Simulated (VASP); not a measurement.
# Be2Ag (Fd-3m) in VASP: notebook

One crystal, Be2Ag, is run at these levels: PBEsol; tasks: single point, relaxation of cell and atoms.

Program: VASP 6.6.1. These are calculated values, not measurements. Logs are shortened: lines on timing, memory, paths and dates and some standing lists are left out, and cuts for length are marked.

**1. The structure**

The structure is cubic, space group Fd-3m (No. 227). Conventional cell: a = 6.408 Å, b = 6.408 Å, c = 6.408 Å, α = 90.00°, β = 90.00°, γ = 90.00°. Around Be (site symmetry -3m) lie 6 Be at 2.27 Å. Ag (site symmetry -43m) is surrounded by 12 Be at 2.66 Å and 4 Ag at 2.77 Å.

**2. Single point, PBEsol (relaxed again under DFT PBEsol, scalar-relativistic, plane waves, PAW)**

Contents of INCAR:

```
ALGO     = Normal         # electronic algorithm
EDIFF    = 1E-6           # SCF threshold, eV
ENCUT    = 520            # plane-wave cutoff, eV
GGA      = PS             # functional
ISIF     = 2              # what is computed and relaxed
ISMEAR   = 0              # smearing method
LASPH    = True           # aspherical terms in the spheres
LCHARG   = True           # write CHGCAR
LELF     = True           # ELF
LREAL    = False          # projectors in reciprocal space
LVHAR    = True         
LWAVE    = False          # write WAVECAR
NBANDS   = 24             # bands
NELM     = 100            # most SCF steps
PREC     = Accurate       # precision mode
SIGMA    = 0.1            # smearing width, eV
```

Contents of KPOINTS:

```
k-points
0
Gamma
  10 10 10
```

Contents of POSCAR:

```
Be2Ag
1.0
    0.0000000000      3.1704233598      3.1704233598
    3.1704233598      0.0000000000      3.1704233598
    3.1704233598      3.1704233598      0.0000000000
Be Ag
4 2
Direct
    0.1250000000      0.1250000000      0.1250000000
    0.6250000000      0.1250000000      0.1250000000
    0.1250000000      0.1250000000      0.6250000000
    0.1250000000      0.6250000000      0.1250000000
    0.5000000000      0.5000000000      0.5000000000
    0.7500000000      0.7500000000      0.7500000000
```

Potentials or basis: VASP PAW PBE potentials, release 64 (Be, Ag).

Command:

```console
> cat potpaw_PBE.64/Be/POTCAR potpaw_PBE.64/Ag/POTCAR > POTCAR
> mpirun -np 1 vasp_std > vasp.out
```

OUTCAR:

```text
EDIFF = 1E-6
   ENCUT = 520
   GGA = PS
   ISIF = 2
   ISMEAR = 0
   LASPH = True
   LREAL = False
   NELM = 100
   PREC = Accurate

 ion  position               nearest neighbor table
   1  0.125  0.125  0.125-   2 2.24   3 2.24   4 2.24   3 2.24   4 2.24   2 2.24   6 2.63   5 2.63
                             6 2.63   5 2.63   6 2.63   5 2.63
   2  0.625  0.125  0.125-   1 2.24   3 2.24   4 2.24   1 2.24   3 2.24   4 2.24   6 2.63   5 2.63
                             5 2.63   6 2.63   5 2.63   6 2.63
   3  0.125  0.125  0.625-   1 2.24   1 2.24   2 2.24   4 2.24   4 2.24   2 2.24   6 2.63   5 2.63
                             6 2.63   5 2.63   6 2.63   5 2.63
   4  0.125  0.625  0.125-   1 2.24   3 2.24   1 2.24   2 2.24   3 2.24   2 2.24   6 2.63   5 2.63
                             6 2.63   5 2.63   6 2.63   5 2.63
   5  0.500  0.500  0.500-   1 2.63   2 2.63   3 2.63   4 2.63   2 2.63   3 2.63   1 2.63   2 2.63
                             4 2.63   3 2.63   4 2.63   1 2.63   6 2.75   6 2.75   6 2.75   6 2.75
   6  0.750  0.750  0.750-   2 2.63   3 2.63   4 2.63   1 2.63   2 2.63   4 2.63   1 2.63   2 2.63
                             3 2.63   1 2.63   3 2.63   4 2.63   5 2.75   5 2.75   5 2.75   5 2.75

  LATTYP: Found a face centered cubic cell.
 ALAT       =     6.3408467196

  Lattice vectors:

 A1 = (   0.0000000000,   3.1704233598,   3.1704233598)
 A2 = (   3.1704233598,   0.0000000000,   3.1704233598)
 A3 = (   3.1704233598,   3.1704233598,   0.0000000000)

Analysis of symmetry for initial positions (statically):
=====================================================================
 Subroutine PRICEL returns:
 Original cell was already a primitive cell.

 Routine SETGRP: Setting up the symmetry group for a
 face centered cubic supercell.

 Subroutine GETGRP returns: Found 48 space group operations
 (whereof 24 operations were pure point group operations)
 out of a pool of 48 trial point group operations.

The static configuration has the point symmetry T_d .
 The point group associated with its full space group is O_h .

Analysis of symmetry for dynamics (positions and initial velocities):
=====================================================================
 Subroutine PRICEL returns:
 Original cell was already a primitive cell.

 Routine SETGRP: Setting up the symmetry group for a
 face centered cubic supercell.

 Subroutine GETGRP returns: Found 48 space group operations
 (whereof 24 operations were pure point group operations)
 out of a pool of 48 trial point group operations.

The dynamic configuration has the point symmetry T_d .
 The point group associated with its full space group is O_h .

 Subroutine INISYM returns: Found 48 space group operations
 (whereof 24 operations are pure point group operations),
 and found     1 'primitive' translations

----------------------------------------------------------------------------------------

                                     Primitive cell

  volume of cell :      63.7356

  direct lattice vectors                    reciprocal lattice vectors
     0.000000000  3.170423360  3.170423360    -0.157707644  0.157707644  0.157707644
     3.170423360  0.000000000  3.170423360     0.157707644 -0.157707644  0.157707644
     3.170423360  3.170423360  0.000000000     0.157707644  0.157707644 -0.157707644

  length of vectors
     4.483655714  4.483655714  4.483655714     0.273157653  0.273157653  0.273157653

  position of ions in fractional coordinates (direct lattice)
     0.125000000  0.125000000  0.125000000
     0.625000000  0.125000000  0.125000000
     0.125000000  0.125000000  0.625000000
     0.125000000  0.625000000  0.125000000
     0.500000000  0.500000000  0.500000000
     0.750000000  0.750000000  0.750000000

  ion indices of the primitive-cell ions
   primitive index   ion index
                 1           1
                 2           2
                 3           3
                 4           4
                 5           5
                 6           6

----------------------------------------------------------------------------------------

 KPOINTS: k-points

Automatic generation of k-mesh.
 Grid dimensions read from file:
 generate k-points for:   10   10   10

 Generating k-lattice:

  Cartesian coordinates                     Fractional coordinates (reciprocal lattice)
    -0.015770764  0.015770764  0.015770764     0.100000000  0.000000000  0.000000000
     0.015770764 -0.015770764  0.015770764     0.000000000  0.100000000  0.000000000
     0.015770764  0.015770764 -0.015770764     0.000000000  0.000000000  0.100000000

  Length of vectors
     0.027315765  0.027315765  0.027315765

  Shift w.r.t. Gamma in fractional coordinates (k-lattice)
     0.000000000  0.000000000  0.000000000

 Subroutine IBZKPT returns following result:
 ===========================================

 Found     47 irreducible k-points:

 Following reciprocal coordinates:
            Coordinates               Weight
  0.000000  0.000000  0.000000      1.000000
  0.100000  0.000000  0.000000      8.000000
  0.200000  0.000000  0.000000      8.000000
  0.300000  0.000000  0.000000      8.000000
  0.400000  0.000000  0.000000      8.000000
  0.500000  0.000000  0.000000      4.000000
[... 16 lines left out ...]
  0.300000  0.300000  0.000000      6.000000
  0.400000  0.300000  0.000000     24.000000
 [... further k-points ...]
   k-points           NKPTS =     47   k-points in BZ     NKDIM =     47   number of bands    NBANDS=     24
   number of dos      NEDOS =    301   number of ions     NIONS =      6
   total plane-waves  NPLWV =  46656
   dimension x,y,z NGX =    36 NGY =   36 NGZ =   36
   dimension x,y,z NGXF=    72 NGYF=   72 NGZF=   72
   ions per type =               4   2
   NGX,Y,Z   is equivalent  to a cutoff of  13.35, 13.35, 13.35 a.u.
   NGXF,Y,Z  is equivalent  to a cutoff of  26.70, 26.70, 26.70 a.u.
 SYSTEM =  unknown system
   PREC   = accura    normal or accurate (medium, high low for compatibility)
   ISTART =      0    job   : 0-new  1-cont  2-samecut
   ICHARG =      2    charge: 1-file 2-atom 10-const
   ISPIN  =      1    spin polarized calculation?
   LNONCOLLINEAR =      F non collinear calculations
   LSORBIT =      F    spin-orbit coupling
   LASPH  =      T    aspherical Exc in radial PAW
   ENCUT  =  520.0 eV  38.22 Ry    6.18 a.u.   8.34  8.34  8.34*2*pi/ulx,y,z
   NELM   =    100;   NELMIN=  2; NELMDL= -5     # of ELM steps
   EDIFF  = 0.1E-05   stopping-criterion for ELM
   LREAL  =      F    real-space projection
   EDIFFG = 0.1E-04   stopping-criterion for IOM
   NSW    =      0    number of steps for IOM
   IBRION =     -1    ionic relax: 0-MD 1-quasi-New 2-CG
   NFREE  =      0    steps in history (QN), initial steepest desc. (CG)
   ISIF   =      2    stress and relaxation
   ISYM   =      2    0-nonsym 1-usesym 2-fastsym
   POTIM  = 0.5000    time-step for ionic-motion
   TEBEG  =    0.0;   TEEND  =   0.0 temperature during run
   PSTRESS=    0.0 pullay stress
   NELECT =      30.0000    total number of electrons
   NUPDOWN=      -1.0000    fix difference up-down
   EMIN   =  10.00;   EMAX   =-10.00  energy-range for DOS
   EFERMI =   0.00;   METHOD = LEGACY
   ISMEAR =     0;   SIGMA  =   0.10  broadening in eV -4-tet -1-fermi 0-gaus
   EFERMI_NEDOS =   21; number of points for ismear=-14 and -15
   IALGO  =     38    algorithm
   IMIX   =      4    mixing-type and parameters
     AMIX     =   0.40;   BMIX     =  1.00
     AMIX_MAG =   1.60;   BMIX_MAG =  1.00
  volume/ion in A,a.u.               =      10.62        71.68
  Fermi-wavevector in a.u.,A,eV,Ry     =   1.273468  2.406505 22.064846  1.621720
  Thomas-Fermi vector in A             =   2.406290
   LORBIT       =      0    0 simple, 1 ext, 2 COOP (PROOUT), +10 PAW based schemes
   GGA     = PS    functional components
   LHFCALC =     F    Hartree Fock is set to
   AEXX    =    0.0000 exact exchange contribution
   IVDW    =     0    specifies the selected vdW correction
   LEPSILON=     F    determine dielectric tensor
   LRPA    =     F    only Hartree local field effects (RPA)
 non-spin polarized calculation
 Gauss-broadening in eV      SIGMA  =   0.10
  energy-cutoff  :      520.00
  volume of cell :       63.74
 maximum number of plane-waves:      1736
 NGX is ok and might be reduce to    36
   NGX = 17   NGY = 17   NGZ = 17

 number of electron      30.0000006 magnetization

 Free energy of the ion-electron system (eV)
  ---------------------------------------------------
  ext. energy  EPLUGINS =         0.00000000
  ---------------------------------------------------
  free energy    TOTEN  =       -22.78287298 eV

  energy without entropy =      -22.77780285  energy(sigma->0) =      -22.78033791

 E-fermi :   8.3515     XC(G=0): -11.7440

 val. band max:        8.2145929761   @ k =  -0.3000   0.5000   0.2000
 cond. band min:       8.3607818101   @ k =   0.2000   0.0000   0.0000
 fundamental gap:      0.1461888340
 Fermi energy:         8.3515137005

 k-point     1 :       0.0000    0.0000    0.0000
  band No.  band energies     occupation
      1      -1.8179      2.00000
      2       1.4868      2.00000
      3       1.4868      2.00000
      4       1.9915      2.00000
      5       1.9915      2.00000
      6       1.9915      2.00000
[... 16 lines left out ...]
     23      13.7539      0.00000
     24      13.7539      0.00000

 k-point     2 :       0.1000    0.0000    0.0000
  band No.  band energies     occupation
      1      -1.7149      2.00000
      2       1.4866      2.00000
      3       1.4866      2.00000
      4       1.9475      2.00000
      5       2.0190      2.00000
      6       2.0190      2.00000
[... 16 lines left out ...]
     23      14.6621      0.00000
     24      14.6621      0.00000

 k-point     3 :       0.2000    0.0000    0.0000
  band No.  band energies     occupation
      1      -1.4123      2.00000
      2       1.4945      2.00000
      3       1.4945      2.00000
      4       1.8941      2.00000
      5       2.0476      2.00000
      6       2.0476      2.00000
[... 16 lines left out ...]
     23      16.0751      0.00000
     24      16.0751      0.00000

 k-point     4 :       0.3000    0.0000    0.0000
  band No.  band energies     occupation
      1      -0.9320      2.00000
      2       1.5211      2.00000
      3       1.5211      2.00000
      4       1.6588      2.00000
      5       1.9486      2.00000
      6       2.0111      2.00000
[... 16 lines left out ...]
     23      17.2010      0.00000
     24      17.2010      0.00000

 k-point     5 :       0.4000    0.0000    0.0000
  band No.  band energies     occupation
      1      -0.3206      2.00000
      2       1.0631      2.00000
      3       1.5614      2.00000
      4       1.5614      2.00000
      5       1.9417      2.00000
      6       1.9417      2.00000
[... 16 lines left out ...]
     23      16.5422      0.00000
     24      17.1892      0.00000

 k-point     6 :       0.5000    0.0000    0.0000
  band No.  band energies     occupation
      1       0.2421      2.00000
      2       0.5112      2.00000
      3       1.5847      2.00000
      4       1.5847      2.00000
      5       1.9051      2.00000
      6       1.9051      2.00000
[... 16 lines left out ...]
     23      15.9370      0.00000
     24      17.2878      0.00000
[... 379 lines left out ...]
 k-point    21 :      -0.3000    0.2000    0.0000
  band No.  band energies     occupation
      1      -0.2400      2.00000
      2       1.1674      2.00000
      3       1.4373      2.00000
      4       1.5041      2.00000
      5       2.0495      2.00000
      6       2.2614      2.00000
[... 16 lines left out ...]
     23      16.9340      0.00000
     24      17.6506      0.00000

 k-point    22 :      -0.2000    0.2000    0.0000
  band No.  band energies     occupation
      1      -0.7754      2.00000
      2       1.3988      2.00000
      3       1.4435      2.00000
      4       1.5953      2.00000
      5       1.9847      2.00000
      6       2.3018      2.00000
[... 16 lines left out ...]
     23      16.4827      0.00000
     24      17.2862      0.00000

 k-point    23 :       0.3000    0.3000    0.0000
  band No.  band energies     occupation
      1      -0.6369      2.00000
      2       0.9552      2.00000
      3       1.5674      2.00000
      4       1.9907      2.00000
      5       2.0050      2.00000
      6       2.0050      2.00000
[... 16 lines left out ...]
     23      16.6046      0.00000
     24      16.7011      0.00000

 k-point    24 :       0.4000    0.3000    0.0000
  band No.  band energies     occupation
      1      -0.2118      2.00000
      2       0.8578      2.00000
      3       1.4401      2.00000
      4       1.9688      2.00000
      5       2.0587      2.00000
      6       2.1340      2.00000
[... 16 lines left out ...]
     23      16.7627      0.00000
     24      17.3450      0.00000

 [... further k-points ...]
[... 5 lines left out ...]
  --------------------------------------------------------------------------------------
  -------------------------------------------------------------------------------------
  Total       -0.0317255     -0.0317255     -0.0317255     -0.0000000     -0.0000000     -0.0000000
  in kB       -0.7975123     -0.7975123     -0.7975123     -0.0000000     -0.0000000     -0.0000000
  external PRESSURE =      -0.7975123 kB  Pullay stress =       0.0000000 kB

 VOLUME and BASIS-vectors are now :
 -----------------------------------------------------------------------------
  energy-cutoff  :      520.00
  volume of cell :       63.74
      direct lattice vectors                 reciprocal lattice vectors
     0.000000000  3.170423360  3.170423360    -0.157707644  0.157707644  0.157707644
     3.170423360  0.000000000  3.170423360     0.157707644 -0.157707644  0.157707644
     3.170423360  3.170423360  0.000000000     0.157707644  0.157707644 -0.157707644

 POSITION                                       TOTAL-FORCE (eV/Angst)
 -----------------------------------------------------------------------------------
      0.79261      0.79261      0.79261        -0.000000      0.000000     -0.000000
      0.79261      2.37782      2.37782        -0.000000      0.000000     -0.000000
      2.37782      2.37782      0.79261        -0.000000      0.000000     -0.000000
      2.37782      0.79261      2.37782        -0.000000      0.000000     -0.000000
      3.17042      3.17042      3.17042        -0.000000     -0.000000     -0.000000
      4.75564      4.75564      4.75564         0.000000      0.000000      0.000000
 -----------------------------------------------------------------------------------
    total drift:                                0.000000      0.000000      0.000000

  FREE ENERGIE OF THE ION-ELECTRON SYSTEM (eV)
  ---------------------------------------------------
  free  energy   TOTEN  =       -22.7828729761 eV

  energy  without entropy=      -22.7778028485  energy(sigma->0) =      -22.78033791
```

It took 51 s on 1 thread of AMD EPYC 9R14 (Zen 4), shared host; peak memory 0.2 GiB.

Results:

- Free energy: -22.7829 eV
- Pressure: -0.1 GPa
- Band gap on the k mesh: none (metal or under the smearing width)

Caveat: the PAW data sets were made with another functional, which shifts forces and pressure a little.

(Continued in part 2 of 2.)
